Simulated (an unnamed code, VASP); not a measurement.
# Al37N36 (start site: Al_i (6-fold void)): VASP beside the unnamed code, part 2 of 3

One calculation is typed for both programs; each brings its own data sets. How far apart do they land? The structure shown is the start of the unnamed-code relaxation below; VASP solves that cell, so the two are compared at the walk's first step.

VASP 6.6.1 and the unnamed code.

So far: Set-up; the unnamed code: relaxation, LDA.

### 3. VASP: single point, LDA, start cell, pair 1

Level of this step: LDA; plane waves and PAW (Al, N) (VASP).

The same cell, functional (in two slightly different forms) and mesh now go to VASP, with its own data sets.

Lines of VASP's logs that name or quote its potential files are left out.

INCAR reads:

```
SYSTEM = Al37N36
PREC = Accurate
ENCUT = 520
EDIFF = 1E-06
NELM = 120
ISMEAR = 0
SIGMA = 0.01
LREAL = Auto
ALGO = Normal
GGA = PW92
NELECT = 288
NBANDS = 200
LORBIT = 11
LWAVE = .FALSE.
LCHARG = .FALSE.
ISIF = 2
ISYM = 0
LASPH = .TRUE.
GGA_COMPAT = .FALSE.
EFERMI = MIDGAP
NCORE = 2
```

POSCAR reads:

```
Al37N36
1.0
    9.2665478325      0.0000000854      0.0000000000
   -4.6332739902      8.0250657856      0.0000000000
    0.0000000000      0.0000000000      9.8860872122
Al N
37 36
Direct
    0.2168662882      0.1111539775      0.2499183901
    0.1100562505      0.2261732226      0.5021898850
    0.2252439010      0.1111685567      0.7537101221
    0.1059623507      0.2174307398      0.0014494903
    0.2176993848      0.4431844020      0.2528516031
    0.1126390799      0.5514334846      0.4977511218
    0.2227868385      0.4500441588      0.7502280569
    0.1096108147      0.5524917937      0.0039058717
    0.2187865386      0.7780424670      0.2457141989
    0.1101573441      0.8834146884      0.5012452241
    0.2175879474      0.7785486310      0.7512484809
    0.1139917331      0.8940979653      0.0022648786
    0.5566240677      0.1165954246      0.2513183372
    0.4419161898      0.2187514731      0.5036359576
    0.5589180412      0.1125296635      0.7537528084
    0.4417081434      0.2160065735      0.9995202134
    0.5542471555      0.4388742780      0.2477080110
    0.4417728335      0.5577818403      0.5026209959
    0.5577023428      0.4442270067      0.7540932869
    0.4424222792      0.5505245789      0.0024494815
    0.5552757736      0.7797116086      0.2541657732
    0.4427348110      0.8920817789      0.4964593064
    0.5513657587      0.7739808145      0.7528883612
    0.4484762643      0.8893527047      0.0030730851
    0.8844245566      0.1051195027      0.2493324150
    0.7743140770      0.2195858552      0.4953844625
    0.8906759183      0.1112573962      0.7447078750
    0.7721441065      0.2187833696      0.0015818986
    0.8930412617      0.4465478564      0.2532726999
    0.7759703795      0.5595612614      0.4980016759
    0.8932169147      0.4496678308      0.7517410924
    0.7836332083      0.5591036950      0.0011296469
    0.8905513811      0.7752604265      0.2532312275
    0.7779236378      0.8935192714      0.4967971549
    0.8896380865      0.7830654716      0.7475015991
    0.7725663847      0.8886021778      0.9977820131
    0.7699402739      0.7131023081      0.0947763235
    0.2212867791      0.1068006175      0.4370297275
    0.1136716453      0.2276871043      0.1929215228
    0.2193862015      0.1083531281      0.9448225369
    0.1097466144      0.2261317277      0.6880836527
    0.2263143819      0.4505252763      0.4409901416
    0.1145383743      0.5540527778      0.1934559102
    0.2245463768      0.4502122571      0.9423372260
    0.1156984859      0.5597962821      0.6933931345
    0.2244668860      0.7838366873      0.4414188249
    0.1121465546      0.8887319034      0.1855508616
    0.2234789229      0.7824657328      0.9436695024
    0.1148646103      0.8950235652      0.6911038567
    0.5598424850      0.1168428991      0.4419663620
    0.4503911636      0.2236822737      0.1899828476
    0.5546494646      0.1157919421      0.9418695992
    0.4418131454      0.2251964047      0.6926997358
    0.5554205887      0.4488537601      0.4376766973
    0.4382448063      0.5524927871      0.1899968066
    0.5509804247      0.4410590576      0.9372226647
    0.4407537791      0.5513643228      0.6870673760
    0.5574259594      0.7735839329      0.4408992058
    0.4411455971      0.8901107048      0.1871564513
    0.5511549904      0.7725058110      0.9383696301
    0.4435751596      0.8831112606      0.6905148471
    0.8849924789      0.1063723273      0.4434531990
    0.7735760693      0.2233510580      0.1883111043
    0.8949334722      0.1153691382      0.9409010664
    0.7804558703      0.2280196801      0.6923389257
    0.8914043010      0.4505825897      0.4411931542
    0.7800620146      0.5588167192      0.1862322232
    0.8850384344      0.4453121033      0.9375050817
    0.7771831180      0.5548425462      0.6854784764
    0.8916652128      0.7747753215      0.4386103326
    0.7739856031      0.8912679503      0.1902839778
    0.8858740290      0.7738405005      0.9442930049
    0.7832407762      0.8905961800      0.6882637037
```

KPOINTS reads:

```
Points of the shifted mesh
1
Reciprocal
 0.2500000000  0.2500000000  0.2500000000 1
```

Potentials, in the order of the species: Al and N (LDA family, release 64).

Launch:

```sh
$ mpirun -np 8 vasp_std
```

Numbers of over 12 decimals in the logs are rounded to 6 here.

Log:

```text
[banner, memory and clock lines left out]
running    8 mpi-ranks, on    1 nodes
[...]
|                                                                             |
|               ----> ADVICE to this user running VASP <----                  |
|                                                                             |
|     You enforced a specific xc type in the INCAR file but a different       |
|     [... a line on the potential file left out ...]
|     I HOPE YOU KNOW WHAT YOU ARE DOING!                                     |
|                                                                             |

 LDA part: xc-table for (Slater(with rela. corr.)+PW92), standard interpolation
 POSCAR, INCAR and KPOINTS ok, starting setup
[...]
entering main loop
       N       E                     dE             d eps       ncg     rms          rms(c)
DAV:   1     0.113051286323E+04    0.11305E+04   -0.13509E+05   400   0.131E+03
DAV:   2    -0.571224916049E+03   -0.17017E+04   -0.16217E+04   496   0.260E+02
DAV:   3    -0.692593318969E+03   -0.12137E+03   -0.12036E+03   488   0.718E+01
DAV:   4    -0.694227782388E+03   -0.16345E+01   -0.16290E+01   480   0.898E+00
DAV:   5    -0.694258579504E+03   -0.30797E-01   -0.30760E-01   480   0.117E+00BRMIX: very serious problems
 the old and the new charge density differ
 old charge density:   291.00000 new  288.00000
    0.522E+01
DAV:   6    -0.606396280367E+03    0.87862E+02   -0.34731E+02   464   0.343E+01    0.192E+01
DAV:   7    -0.605291481779E+03    0.11048E+01   -0.14174E+01   472   0.722E+00    0.120E+01
DAV:   8    -0.604229815414E+03    0.10617E+01   -0.16812E+00   480   0.321E+00    0.273E+00
DAV:   9    -0.604095149991E+03    0.13467E+00   -0.20612E-01   496   0.115E+00    0.937E-01
[...]
DAV:  14    -0.604093936720E+03    0.80823E-05   -0.72846E-05   472   0.205E-02    0.196E-02
DAV:  15    -0.604093934476E+03    0.22443E-05   -0.20365E-05   480   0.115E-02    0.981E-03
DAV:  16    -0.604093933513E+03    0.96260E-06   -0.35362E-06   360   0.574E-03
   1 F= -.60409393E+03 E0= -.60409393E+03  d E =0.000000E+00
```

Hardware: 8 MPI ranks of AMD EPYC 7R43 (Zen 3), shared host.

Parts of OUTCAR (step 3):

```text
  FREE ENERGIE OF THE ION-ELECTRON SYSTEM (eV)
  ---------------------------------------------------
  free  energy   TOTEN  =      -604.0939335131 eV

  energy  without entropy=     -604.0939335131  energy(sigma->0) =     -604.09393351
```

The run ends at a pressure of 0.13 GPa, with forces up to 20 eV/Å.

### 4. Comparison

Known differences besides the potentials themselves: fixed occupations in the unnamed code, narrow Gaussian smearing in VASP; the cutoff is 420 eV in the unnamed code and 520 eV in VASP (PREC = Accurate, projectors in real space); VASP's log shows a relativistic correction to its local exchange, the unnamed code's none. Total energies have different zeros and are not compared.

Forces on 9 of the 73 atoms, those with the largest forces and the largest differences (eV/Å; atoms numbered as in POSCAR):

```
atom          unnamed x, y, z             VASP x, y, z
Al21    -2.963, -1.136, 0.819    -2.962, -1.128, 0.798
Al25      0.091, 3.630, 1.054      0.085, 3.629, 1.053
Al32  8.131, -14.596, -11.008  8.091, -14.593, -11.000
Al33     7.001, 5.017, 13.064     7.006, 5.037, 13.053
Al36   -5.659, 10.830, -7.761   -5.666, 10.870, -7.785
Al37    -10.139, 0.262, 3.151    -10.233, 0.233, 3.145
 N67    -0.469, 1.048, -0.198    -0.402, 0.924, -0.100
 N71    2.524, -3.676, -2.017    2.510, -3.647, -1.987
 N72     -1.043, 0.655, 1.073     -0.983, 0.719, 0.951
```

The forces differ by 22 meV/Å r.m.s., which is 1.0 % of the r.m.s. force of 2.337 eV/Å (both taken over all components). The cell carries a charge of +3 e against a uniform background, so its pressure also hangs on how the neutralising background is counted, and in a defect's cell a gap may be the spacing between its levels.

### 5. The unnamed code: relaxation, LDA

The two programs are compared at the cell with which this relaxation starts, whose forces are those of its first step.

The structure compared here is the start of the unnamed-code relaxation; VASP solves that cell, so the two are compared at the walk's first step.

input.yaml reads:

```yaml
crystal:
  lattice:
    - [9.2665478325, 8.54e-08, 0.0]
    - [-4.6332739902, 8.0250657856, 0.0]
    - [0.0, 0.0, 9.8860872122]
  atoms:
    - { symbol: Al, position: [0.2168663162, 0.1111539351, 0.2499183628] }
    - { symbol: Al, position: [0.1100562389, 0.2261732752, 0.5021899227] }
    - { symbol: "N", position: [0.221286753, 0.1068005716, 0.4370296895] }
    - { symbol: "N", position: [0.1136716614, 0.2276871511, 0.1929215021] }
    - { symbol: Al, position: [0.2252439044, 0.1111685746, 0.7537100727] }
    - { symbol: Al, position: [0.1059623651, 0.2174307719, 1.0014495214] }
    - { symbol: "N", position: [0.2193862061, 0.1083531681, 0.9448224987] }
    - { symbol: "N", position: [0.1097465935, 0.2261316816, 0.6880836879] }
    - { symbol: Al, position: [0.2176993962, 0.4431844638, 0.2528515759] }
    - { symbol: Al, position: [0.1126390971, 0.5514335144, 0.4977510755] }
    - { symbol: "N", position: [0.2263143749, 0.4505252615, 0.4409900956] }
    - { symbol: "N", position: [0.1145383785, 0.5540527655, 0.1934559468] }
    - { symbol: Al, position: [0.2227868698, 0.4500442071, 0.7502280727] }
    - { symbol: Al, position: [0.109610769, 0.5524918086, 1.0039058866] }
    - { symbol: "N", position: [0.2245463371, 0.4502121956, 0.9423372253] }
    - { symbol: "N", position: [0.1156984375, 0.5597962524, 0.6933931122] }
    - { symbol: Al, position: [0.2187865195, 0.7780424133, 0.2457142013] }
    - { symbol: Al, position: [0.110157377, 0.8834146675, 0.5012452293] }
    - { symbol: "N", position: [0.2244668954, 0.7838367065, 0.4414188227] }
    - { symbol: "N", position: [0.1121465913, 0.8887319641, 0.1855508838] }
    - { symbol: Al, position: [0.2175879221, 0.7785485801, 0.7512484405] }
    - { symbol: Al, position: [0.113991744, 0.8940979133, 1.0022648349] }
    - { symbol: "N", position: [0.2234789682, 0.7824657913, 0.9436694826] }
    - { symbol: "N", position: [0.11486458, 0.8950235377, 0.6911038545] }
    - { symbol: Al, position: [0.556624134, 0.1165954746, 0.2513183252] }
    - { symbol: Al, position: [0.4419161438, 0.2187514268, 0.503636001] }
    - { symbol: "N", position: [0.5598425395, 0.1168429548, 0.441966319] }
    - { symbol: "N", position: [0.4503911008, 0.2236822355, 0.1899828111] }
    - { symbol: Al, position: [0.558918033, 0.1125297245, 0.7537528215] }
    - { symbol: Al, position: [0.441708151, 0.2160065713, 0.9995202064] }
    - { symbol: "N", position: [0.5546494335, 0.1157919347, 0.941869609] }
    - { symbol: "N", position: [0.4418131167, 0.2251964459, 0.6926997558] }
    - { symbol: Al, position: [0.5542472039, 0.438874315, 0.2477079662] }
    - { symbol: Al, position: [0.4417728185, 0.5577818884, 0.502621044] }
    - { symbol: "N", position: [0.5554206144, 0.4488537383, 0.4376766939] }
    - { symbol: "N", position: [0.4382447653, 0.5524927338, 0.1899968382] }
    - { symbol: Al, position: [0.5577023359, 0.4442270528, 0.7540932574] }
    - { symbol: Al, position: [0.4424223122, 0.5505245729, 1.0024495039] }
    - { symbol: "N", position: [0.5509803547, 0.4410590029, 0.9372226624] }
    - { symbol: "N", position: [0.4407537424, 0.551364331, 0.6870673364] }
    - { symbol: Al, position: [0.5552757436, 0.7797116454, 0.2541657258] }
    - { symbol: Al, position: [0.4427347513, 0.8920817568, 0.4964593212] }
    - { symbol: "N", position: [0.5574260286, 0.7735839898, 0.4408991566] }
    - { symbol: "N", position: [0.4411455972, 0.8901107576, 0.187156471] }
    - { symbol: Al, position: [0.5513657447, 0.7739808669, 0.7528883754] }
    - { symbol: Al, position: [0.4484762023, 0.8893526886, 1.0030730608] }
    - { symbol: "N", position: [0.5511550057, 0.7725058145, 0.9383696746] }
    - { symbol: "N", position: [0.4435751815, 0.8831113081, 0.6905148116] }
    - { symbol: Al, position: [0.8844245439, 0.1051194724, 0.249332395] }
    - { symbol: Al, position: [0.7743141133, 0.2195858301, 0.4953844239] }
    - { symbol: "N", position: [0.8849924938, 0.1063723792, 0.4434531981] }
    - { symbol: "N", position: [0.7735760934, 0.223351014, 0.1883110856] }
    - { symbol: Al, position: [0.8906759624, 0.1112574071, 0.7447078871] }
    - { symbol: Al, position: [0.7721440727, 0.2187833577, 1.0015818915] }
    - { symbol: "N", position: [0.8949334036, 0.1153690826, 0.9409011078] }
    - { symbol: "N", position: [0.7804558889, 0.2280196676, 0.6923389198] }
    - { symbol: Al, position: [0.8930412539, 0.4465478654, 0.2532726664] }
    - { symbol: Al, position: [0.7759703642, 0.5595611999, 0.4980016737] }
    - { symbol: "N", position: [0.8914043388, 0.4505825825, 0.4411931096] }
    - { symbol: "N", position: [0.7800620201, 0.5588167772, 0.186232245] }
    - { symbol: Al, position: [0.8932168983, 0.4496677793, 0.7517411037] }
    - { symbol: Al, position: [0.7836331772, 0.5591036455, 1.0011296534] }
    - { symbol: "N", position: [0.8850384593, 0.4453120978, 0.9375050855] }
    - { symbol: "N", position: [0.777183052, 0.5548424941, 0.6854784858] }
    - { symbol: Al, position: [0.890551414, 0.775260416, 0.2532312028] }
    - { symbol: Al, position: [0.7779236969, 0.8935192924, 0.4967971368] }
    - { symbol: "N", position: [0.8916652497, 0.7747753226, 0.4386103175] }
    - { symbol: "N", position: [0.7739856666, 0.8912679919, 0.1902839825] }
    - { symbol: Al, position: [0.8896380417, 0.7830654353, 0.7475016315] }
    - { symbol: Al, position: [0.7725663742, 0.8886021624, 0.9977820332] }
    - { symbol: "N", position: [0.885874031, 0.7738405201, 0.9442930055] }
    - { symbol: "N", position: [0.78324079, 0.8905961289, 0.6882636589] }
    - { symbol: Al, position: [0.769940303, 0.7131022793, 0.0947762933] }
total_charge: 1
basis:
  ecutwfc: 420
  xc_grid: 2
hamiltonian:
  xc: lda
kpoints:
  mp_grid: { grid: [1, 1, 1], shift: [0.25, 0.25, 0.25] }
scf:
  occupations: { method: fixed }
  max_iter: 100
output:
  forces: true
  eigenvalues: unsolved
  write_density: true
  write_potential: true
  volumetric_format: npy
relax:
  f_tol: 0.02
  max_steps: 70
```

Launch:

```sh
$ dft run input.yaml --threads 4 --pin off --max-ram 7536MiB --backend cpu --events-out ev --progress --plain --runs-dir out
```

Log:

```text
[...]
Crystal: 73 atoms, lattice volume = 735.175 Å³
Basis set: ecut = 420 eV, 14445 PW (Γ), exchange–correlation on 128×128×144 points (8 copies of the dense FFT grid, shifted against one another)
Bands: 218, of which v1, the nominal top of the filled ones, is band 145 counted from 1 (144 counted from 0)
Symmetry: 1 space group operations
[...]
k-points: 1
[...]
- { symbol: N, position: [0.218320, 0.440557, 0.941384] }
    - { symbol: N, position: [0.112789, 0.557298, 0.689780] }
[...]
- { symbol: Al, position: [0.779807, 0.891605, 0.493172] }
    - { symbol: N, position: [0.898224, 0.776501, 0.463289] }
    - { symbol: N, position: [0.773757, 0.878597, 0.255799] }
    - { symbol: Al, position: [0.898515, 0.776625, 0.729089] }
    - { symbol: Al, position: [0.768347, 0.870516, 0.937594] }
    - { symbol: N, position: [0.906823, 0.776000, 0.914789] }
    - { symbol: N, position: [0.778064, 0.887759, 0.692400] }
    - { symbol: Al, position: [0.688290, 0.707993, 0.132763] }
[...]
```

Wall time 1.8 min (4 threads of Arm Neoverse V1, shared host); peak memory 1.1 GiB.

### 6. VASP: single point, LDA, start cell, pair 2

The same cell, functional (in two slightly different forms) and mesh now go to VASP, with its own data sets.

Changes to INCAR since step 3:

```diff
@@ -10,3 +10,3 @@
 GGA = PW92
-NELECT = 288
+NELECT = 290
 NBANDS = 200
```

POSCAR is that of step 3.

KPOINTS is that of step 3.

Launch:

```sh
$ mpirun -np 8 vasp_std
```

Log:

```text
[banner, memory and clock lines left out]
running    8 mpi-ranks, on    1 nodes
[...]
[... a notice as in an earlier step ...]

 LDA part: xc-table for (Slater(with rela. corr.)+PW92), standard interpolation
 POSCAR, INCAR and KPOINTS ok, starting setup
[...]
entering main loop
       N       E                     dE             d eps       ncg     rms          rms(c)
DAV:   1     0.116578382269E+04    0.11658E+04   -0.13634E+05   400   0.132E+03
DAV:   2    -0.554002177737E+03   -0.17198E+04   -0.16470E+04   496   0.262E+02
DAV:   3    -0.676891201564E+03   -0.12289E+03   -0.12189E+03   488   0.724E+01
DAV:   4    -0.678575594857E+03   -0.16844E+01   -0.16784E+01   480   0.908E+00
DAV:   5    -0.678606750064E+03   -0.31155E-01   -0.31118E-01   480   0.118E+00BRMIX: very serious problems
 the old and the new charge density differ
 old charge density:   291.00000 new  290.00000
    0.528E+01
DAV:   6    -0.588255946893E+03    0.90351E+02   -0.36300E+02   464   0.348E+01    0.194E+01
DAV:   7    -0.586995934950E+03    0.12600E+01   -0.12329E+01   480   0.667E+00    0.120E+01
DAV:   8    -0.585995057342E+03    0.10009E+01   -0.17900E+00   464   0.291E+00    0.298E+00
DAV:   9    -0.585930554692E+03    0.64503E-01   -0.20858E+00   464   0.117E+00    0.155E+00
[...]
DAV:  17    -0.585857128571E+03    0.58213E-05   -0.52387E-05   456   0.881E-03    0.140E-02
DAV:  18    -0.585857126308E+03    0.22638E-05   -0.16030E-05   456   0.885E-03    0.438E-03
DAV:  19    -0.585857126431E+03   -0.12363E-06   -0.53940E-06   320   0.366E-03
   1 F= -.58585713E+03 E0= -.58585713E+03  d E =-.274965-107
```

OUTCAR, selected parts (step 6):

```text
  FREE ENERGIE OF THE ION-ELECTRON SYSTEM (eV)
  ---------------------------------------------------
  free  energy   TOTEN  =      -585.8571264311 eV

  energy  without entropy=     -585.8571264311  energy(sigma->0) =     -585.85712643
```

The run ends at a pressure of 5.79 GPa, with forces up to 17 eV/Å.

### 7. Differences

Forces on 8 of the 73 atoms, those with the largest forces and the largest differences (eV/Å; atoms numbered as in POSCAR):

| atom | unnamed code x, y, z | VASP x, y, z |
| --- | --- | --- |
| Al25 | 0.230, 2.566, 0.652 | 0.225, 2.581, 0.658 |
| Al32 | 4.728, -12.808, -9.781 | 4.687, -12.791, -9.762 |
| Al33 | 6.821, 4.683, 11.572 | 6.826, 4.703, 11.580 |
| Al36 | -5.566, 7.073, -6.392 | -5.566, 7.120, -6.412 |
| Al37 | -10.331, 0.568, 3.006 | -10.458, 0.495, 2.947 |
| N67 | 1.338, -0.186, 1.695 | 1.421, -0.286, 1.799 |
| N71 | 2.191, -1.647, -0.258 | 2.202, -1.615, -0.222 |
| N72 | 1.709, 2.107, -1.063 | 1.775, 2.172, -1.181 |

The forces differ by 23 meV/Å r.m.s., which is 1.2 % of the r.m.s. force of 2.003 eV/Å (both taken over all components). The cell carries a charge of +1 e against a uniform background, so its pressure also hangs on how the neutralising background is counted, and in a defect's cell a gap may be the spacing between its levels.

### 8. The unnamed code: relaxation, LDA

The two programs are compared at the cell with which this relaxation starts, whose forces are those of its first step.

The structure compared here is the start of the unnamed-code relaxation; VASP solves that cell, so the two are compared at the walk's first step.

Changes to input.yaml since step 5:

```diff
@@ -79,3 +79,3 @@
     - { symbol: Al, position: [0.769940303, 0.7131022793, 0.0947762933] }
-total_charge: 1
+total_charge: 2
 basis:
@@ -87,2 +87,6 @@
   mp_grid: { grid: [1, 1, 1], shift: [0.25, 0.25, 0.25] }
+magnetization:
+  spin_polarized: true
+  initial_magnetization: 1
+  spin_locking: { lock_magnetization: hard }
 scf:
```

Launch:

```sh
$ dft run input.yaml --threads 4 --pin off --max-ram 7536MiB --backend cpu --events-out ev --progress --plain --runs-dir out
```

Log:

```text
[...]
Crystal: 73 atoms, lattice volume = 735.175 Å³
Basis set: ecut = 420 eV, 14445 PW (Γ), exchange–correlation on 128×128×144 points (8 copies of the dense FFT grid, shifted against one another)
Bands: 218, of which v1, the nominal top of the filled ones, is band 145 counted from 1 (144 counted from 0)
Symmetry: 1 space group operations
[...]
k-points: 1
[...]
Starting moments: Σ|m| = 1 μB on 73 of 73 sites
[...]
- { symbol: N, position: [0.217712, 0.443119, 0.937913] }
    - { symbol: N, position: [0.112924, 0.557533, 0.688477] }
[...]
- { symbol: Al, position: [0.780352, 0.892917, 0.504611] }
    - { symbol: N, position: [0.891937, 0.780163, 0.450486] }
    - { symbol: N, position: [0.774900, 0.881008, 0.194627] }
    - { symbol: Al, position: [0.894131, 0.780910, 0.744300] }
    - { symbol: Al, position: [0.782298, 0.896954, 0.975122] }
    - { symbol: N, position: [0.896529, 0.782350, 0.934457] }
    - { symbol: N, position: [0.779987, 0.891534, 0.694233] }
    - { symbol: Al, position: [0.668166, 0.667736, 0.126276] }
[...]
```

Run time: 2.5 min. Hardware: 4 threads of Arm Neoverse V1, shared host; peak memory 1.7 GiB.

(Continued in part 3 of 3.)

[Lines on the potential files, build, host, timing and source positions are cut from VASP's logs without a mark.]

[Logs are printed without paths, hosts, clocks, repeated set-up lines and the standing remarks that a program may print on its own settings, such as how far it seeks lower states.]

[Hosts, paths, dates, database ids (printed as entryN), source tags and the programs' standing remarks are cut or masked in the printed files.]

[VASP runs that did not converge can be left out without a line of their own.]
